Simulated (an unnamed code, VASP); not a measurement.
# Cross-check of LiO2 between VASP and the unnamed code, part 2 of 2

One calculation is typed for both programs; each brings its own data sets. How far apart do they land? The cell is taken from a series of runs on this material, whose earlier steps may have relaxed, scaled, displaced or heated it; both programs get it as it stands.

VASP 6.6.1 and the unnamed code.

So far: The starting structure; VASP: relaxation of cell and atoms, PBE.

**3. The unnamed code: relaxation of cell and atoms, PBE**

Level of this step: the unnamed code beside VASP: Kohn-Sham DFT, plane waves, PBE (unnamed code).

The unnamed code runs on its default PAW (the set named soft_2) files.

The same cell, functional, mesh and smearing now go to the unnamed code, which takes its cutoff from its data sets.

input.yaml

```yaml
crystal:
  lattice:
    - [0.0, 2.3445, 2.3445]
    - [2.3445, 0.0, 2.3445]
    - [2.3445, 2.3445, 0.0]
  atoms:
    - { symbol: Li, position: [0.0, 0.0, 0.0] }
    - { symbol: O, position: [0.25, 0.25, 0.25] }
    - { symbol: O, position: [0.75, 0.75, 0.75] }
kpoints:
  mp_grid: { grid: [16, 16, 16] }
hamiltonian:
  xc: pbe
scf:
  occupations: { method: gaussian, width: 0.1 }
output:
  forces: true
  stress: true
  eigenvalues: true
relax:
  adjacent_minimum: "off"
  f_tol: 0.005
  max_steps: 80
  cell: { stress_tol: 0.05 }
```

Command:

```sh
> dft run input.yaml --threads 4 --pin off --max-ram 8192MiB --backend cpu --events-out ev --progress --plain --runs-dir out
```

Numbers of over 12 decimals in the logs are rounded to 6 here.

What it wrote:

```text
Engine: dft, aarch64-unknown-linux-gnu
Pseudopotentials: kind: paw
Pseudopotential: Li, paw, valence charge 3, recommended cutoff 420 eV (normal), Li.paw
Pseudopotential: O, paw, valence charge 6, recommended cutoff 420 eV (normal), O.paw
Functional definition: PBE
  parameter kappa = 0.804
  parameter beta = 0.066725
  exchange = pbe_x(kappa = kappa, mu = beta*pi^2/3)
  correlation = pbe_c(beta = beta)
Crystal: 3 atoms, lattice volume = 25.774 Å³
Basis set: ecut = 420 eV, 531 PW (Γ), exchange–correlation on 48×48×48 points (8 copies of the dense FFT grid, shifted against one another)
Bands: 12, of which v1, the nominal top of the filled ones, is band 8 counted from 1 (7 counted from 0)
Symmetry: 48 space group operations
Space group: Fm-3m (ITA 225), of the structure as read, at distance tolerance 3.0e-5 Å
k-points: 145 of 4096
Non-local potential: Li, projectors of the file, l = 0: 3, l = 1: 2, l = 2: 1
Non-local potential: O, projectors of the file, l = 0: 2, l = 1: 2, l = 2: 1
PAW form: soft (Blöchl's): semilocal exchange-correlation on the pseudo side does not see the compensation charge
PAW one-centre angular grid: Li, 110 points (default); XC on 64 Gauss nodes
PAW one-centre angular grid: O, 110 points (default); XC on 64 Gauss nodes
Initial density: superposition of atomic densities (neutral atoms: chi_scale 0, normalization atom), corrected by the library's trained network
Initial wavefunctions: pseudopotential atomic-orbital guess
Functional: x = pbe(κ = 0.804, μ = 0.219515), c = pbe(β = 0.066725)
SCF iter   1: F=—  HF=-1334.477354 eV  |F-HF|=—  |Δ(HF+E_count)|=         —  Δρ=1.11e-3  dr2=8.34e-5  ethr=1.77e-3  ⟨swp⟩=4.9  Hψ=8600  notcnv=0
preconditioner: auto → LDOS  [metal: Δε(μ)=0.004 eV  Ē_g=17.049 eV  σ=0.100 eV  W_gap=0.02  n_scr=8 (ndim 8)  ℏωp=26.4 eV  f_vac=0.015  D(μ)=2.52/eV (n_scr^D=26)  β→1.0]
SCF iter   2: F=—  HF=-1334.477476 eV  |F-HF|=—  |Δ(HF+E_count)|=   1.22e-4  Δρ=5.50e-4  dr2=5.05e-5  ethr=5.56e-7  ⟨swp⟩=2.0  Hψ=4008  notcnv=0
SCF iter   3: F=—  HF=-1334.477465 eV  |F-HF|=—  |Δ(HF+E_count)|=   1.13e-5  Δρ=2.14e-4  dr2=9.61e-6  ethr=3.37e-7  ⟨swp⟩=2.2  Hψ=2573  notcnv=0
iter 4 did not close the SCF: its close was put off for the readings that it lacked (scf_convergence_deferred on its scf_iter line)
SCF iter   4: F=-1334.477463 eV  HF=-1334.477463 eV  |F-HF|=1.16e-7  |Δ(HF+E_count)|=   1.95e-6  Δρ=2.61e-5  dr2=6.58e-8  ethr=6.40e-8  ⟨swp⟩=2.0  Hψ=2415  notcnv=0
iter 5 did not close the SCF: its close was put off for the readings that it lacked (scf_convergence_deferred on its scf_iter line)
SCF iter   5: F=-1334.477463 eV  HF=-1334.477463 eV  |F-HF|=5.58e-10  |Δ(HF+E_count)|=   1.45e-7  Δρ=3.18e-6  dr2=1.33e-9  ethr=4.39e-10  ⟨swp⟩=2.0  Hψ=2799  notcnv=0
SCF iter   6: F=-1334.477463 eV  HF=-1334.477463 eV  |F-HF|=7.59e-11  |Δ(HF+E_count)|=   1.00e-9  Δρ=9.58e-7  dr2=1.73e-10  ethr=8.87e-12  ⟨swp⟩=1.7  Hψ=5404  notcnv=0
SCF 1 converged in 6 iterations: F = -1334.477463 eV  dr2 = 1.73e-10
  greatest PAW one-centre occupation: 1.000 electrons in one spin orbital (limit 2), on the Li atom at site 0 (counted from 0), in its partial waves of l = 0
relax step   1: F+E_penalty+E_count = -1334.47746308 eV  Δ(F+E_penalty+E_count) = +0.000e0 eV  max|allowed force component| = 7.710e-19 eV/Å  Δτ_max = 0.0000 Å  P = -2.846 GPa  Ω = 25.774 Å³  (6 SCF iters, dr2 threshold 1.00e-7 eV, accepted)
[...]
relax step   2: F+E_penalty+E_count = -1334.48408634 eV  Δ(F+E_penalty+E_count) = -6.623e-3 eV  max|allowed force component| = 1.311e-17 eV/Å  Δτ_max = 0.0000 Å  P = -1.654 GPa  Ω = 25.443 Å³  energy of the carried Pulay correction = +1.968e-3 eV  (3 SCF iters, dr2 threshold 3.00e-7 eV, accepted)
[...]
relax step   3: F+E_penalty+E_count = -1334.48900142 eV  Δ(F+E_penalty+E_count) = -4.915e-3 eV  max|allowed force component| = 1.523e-17 eV/Å  Δτ_max = 0.0000 Å  P = +0.072 GPa  Ω = 24.998 Å³  energy of the carried Pulay correction = +4.656e-3 eV  (4 SCF iters, dr2 threshold 3.00e-7 eV, accepted)
[...]
relax step   4: F+E_penalty+E_count = -1334.48889479 eV  Δ(F+E_penalty+E_count) = +1.066e-4 eV  max|allowed force component| = 1.831e-17 eV/Å  Δτ_max = 0.0000 Å  P = -0.001 GPa  Ω = 25.016 Å³  energy of the carried Pulay correction = +4.545e-3 eV  (3 SCF iters, dr2 threshold 1.28e-8 eV, accepted)
[...]
relax step   5: F+E_penalty+E_count = -1334.48483962 eV  Δ(F+E_penalty+E_count) = +4.055e-3 eV  max|allowed force component| = 1.831e-17 eV/Å  Δτ_max = 0.0000 Å  P = -0.263 GPa  Ω = 25.016 Å³  stress off target by 2.63e-1 GPa  SCF on the basis re-selected at this cell (its energy is not comparable with the rows above)  (5 SCF iters)
[...]
relax step   6: F+E_penalty+E_count = -1334.48530924 eV  Δ(F+E_penalty+E_count) = -4.696e-4 eV  max|allowed force component| = 1.735e-17 eV/Å  Δτ_max = 0.0000 Å  P = -0.004 GPa  Ω = 24.950 Å³  energy of the carried Pulay correction = +4.149e-4 eV  (3 SCF iters, dr2 threshold 1.73e-7 eV, accepted)
[...]
relax step   7: F+E_penalty+E_count = -1334.48496021 eV  Δ(F+E_penalty+E_count) = +3.490e-4 eV  max|allowed force component| = 1.677e-17 eV/Å  Δτ_max = 0.0000 Å  P = -0.017 GPa  Ω = 24.950 Å³  stress off target by 1.67e-2 GPa  SCF on the basis re-selected at this cell (its energy is not comparable with the rows above)  (4 SCF iters)
basis re-selected at this cell: Δ(F+E_penalty+E_count) = +3.490e-4 eV, ΔP = -0.013 GPa vs the last step (what re-selecting the basis moved, of the pressure what is left beyond the Pulay correction that the steps carried, after the strain that the cell walked since its last selection, with what the two solves' SCF thresholds leave and, on support functions, any second-order correction that the steps lacked; it is no m [...]
SCF converged after 4 iterations
Free energy (F): -1334.484960 eV
Harris-Foulkes:  -1334.484960 eV  (|F-HF|=1.28e-10)
Internal energy: -1334.472797 eV  (E = F + TS)
E sigma→0 (E₀):  -1334.478878 eV
Entropy (-TS):   -0.012163 eV (-4.054 meV/atom)
Fermi energy:    3.222837 eV
--- Per-component energies (eV) ---
  E_band       = -124.394586
  E_kinetic    = 361.199601
  E_local      = -694.417431  (includes V_loc(G=0)·N_el)
  E_nonlocal   = 64.393548
  E_hartree    = 211.178693
  E_xc         = -155.235720
  E_vxc        = -197.949069  (∫ρ·V_xc dr)
  E_paw        = -333.747443  (= ΣΔE_a)
  E_vpaw       = -79.983257  (= ΣTr[D̂ρ^β])
  E_aug_tail   = 0.004623  (compensation charges beyond the density's cutoff)
  E_ewald      = -787.848668
  E_smearing   = -0.012163  (= −TS)
  E_closure    = -0.000000  (closes the sum)
  Σ components = -1334.484960   (vs F -1334.484960, Δ=0.00e0)
--- Forces (eV/Å), atoms counted from 1 ---
  atom   1  Li     0.00000000     0.00000000    -0.00000000
  atom   2  O     -0.00000000    -0.00000000    -0.00000000
  atom   3  O     -0.00000000     0.00000000     0.00000000
  max |Σ_I F_I| component: 2.31e-18 eV/Å
--- Stress (GPa, compression-positive) ---
       -0.016744      -0.000000      -0.000000
       -0.000000      -0.016744       0.000000
       -0.000000       0.000000      -0.016744
  P = ⅓ Tr σ = -0.0167 GPa (-0.167 kbar)
--- Band table (eV; the first three rows and the last of 145) ---
  k-point 0: bands = [... 4 lower, 0.6300, 0.6300, 3.3918, 3.3918, 3.3918, 14.7166, 17.2501, 17.2501]
  k-point 1: bands = [... 4 lower, 0.6416, 0.6416, 3.3393, 3.3458, 3.3458, 14.7385, 17.3430, 17.3430]
  k-point 2: bands = [... 4 lower, 0.6766, 0.6766, 3.1855, 3.2131, 3.2131, 14.8462, 17.6158, 17.6158]
  k-point 144: bands = [... 4 lower, -1.0139, 1.4922, 1.4922, 4.2751, 4.3196, 17.2909, 20.0081, 20.0081]
--- Relaxed structure (5 steps of the walk, 5 accepted, 2 SCFs on fresh bases) ---
  F+E_penalty+E_count = -1334.48496021 eV   max|allowed force component| = 1.677e-17 eV/Å   (the final SCF, on the basis selected at the relaxed cell)
  cell:  # Å, volume = 24.9503 Å³
    - [0, 2.319254, 2.319254]
    - [2.319254, 0, 2.319254]
    - [2.319254, 2.319254, 0]
  atoms:
    - { symbol: Li, position: [0, 0, 0] }
    - { symbol: O, position: [0.25, 0.25, 0.25] }
    - { symbol: O, position: [0.75, 0.75, 0.75] }
```

Run time: 5.7 s. Hardware: 4 threads of Arm Neoverse V1, shared host.

**4. Comparison**

Known differences besides the potentials themselves: the cutoff is 420 eV in the unnamed code and 600 eV in VASP; the unnamed code adds a Pulay correction to the stress that steers its cell, VASP none. Total energies have different zeros and are not compared.

Both answers:

| quantity | unnamed code | VASP | difference |
| --- | --- | --- | --- |
| volume (Å³) | 24.95 | 24.79 | +0.63 % |
| edge a after relaxation, in the typed setting (Å) | 3.280 | 3.273 | +0.21 % |

**5. Results**

```json
{
 "difference in volume (relaxation of cell and atoms, PBE)": "0.63 %"
}
```

In words: The difference in volume is 0.63 % (relaxation of cell and atoms, PBE), within the 1.2 % picked in this series as the mark of a large difference, as far as the stopping tolerances let one tell. Such differences can come from data sets, numerical settings and the points named under the comparisons, not from the functional's error against experiment.

[Lines on the potential files, build, host, timing and source positions are cut from VASP's logs without a mark.]

[Logs are printed without paths, hosts, clocks, repeated set-up lines and the standing remarks that a program may print on its own settings, such as how far it seeks lower states.]

[Hosts, paths, dates, database ids (printed as entryN), source tags and the programs' standing remarks are cut or masked in the printed files.]

[VASP runs that did not converge can be left out without a line of their own.]
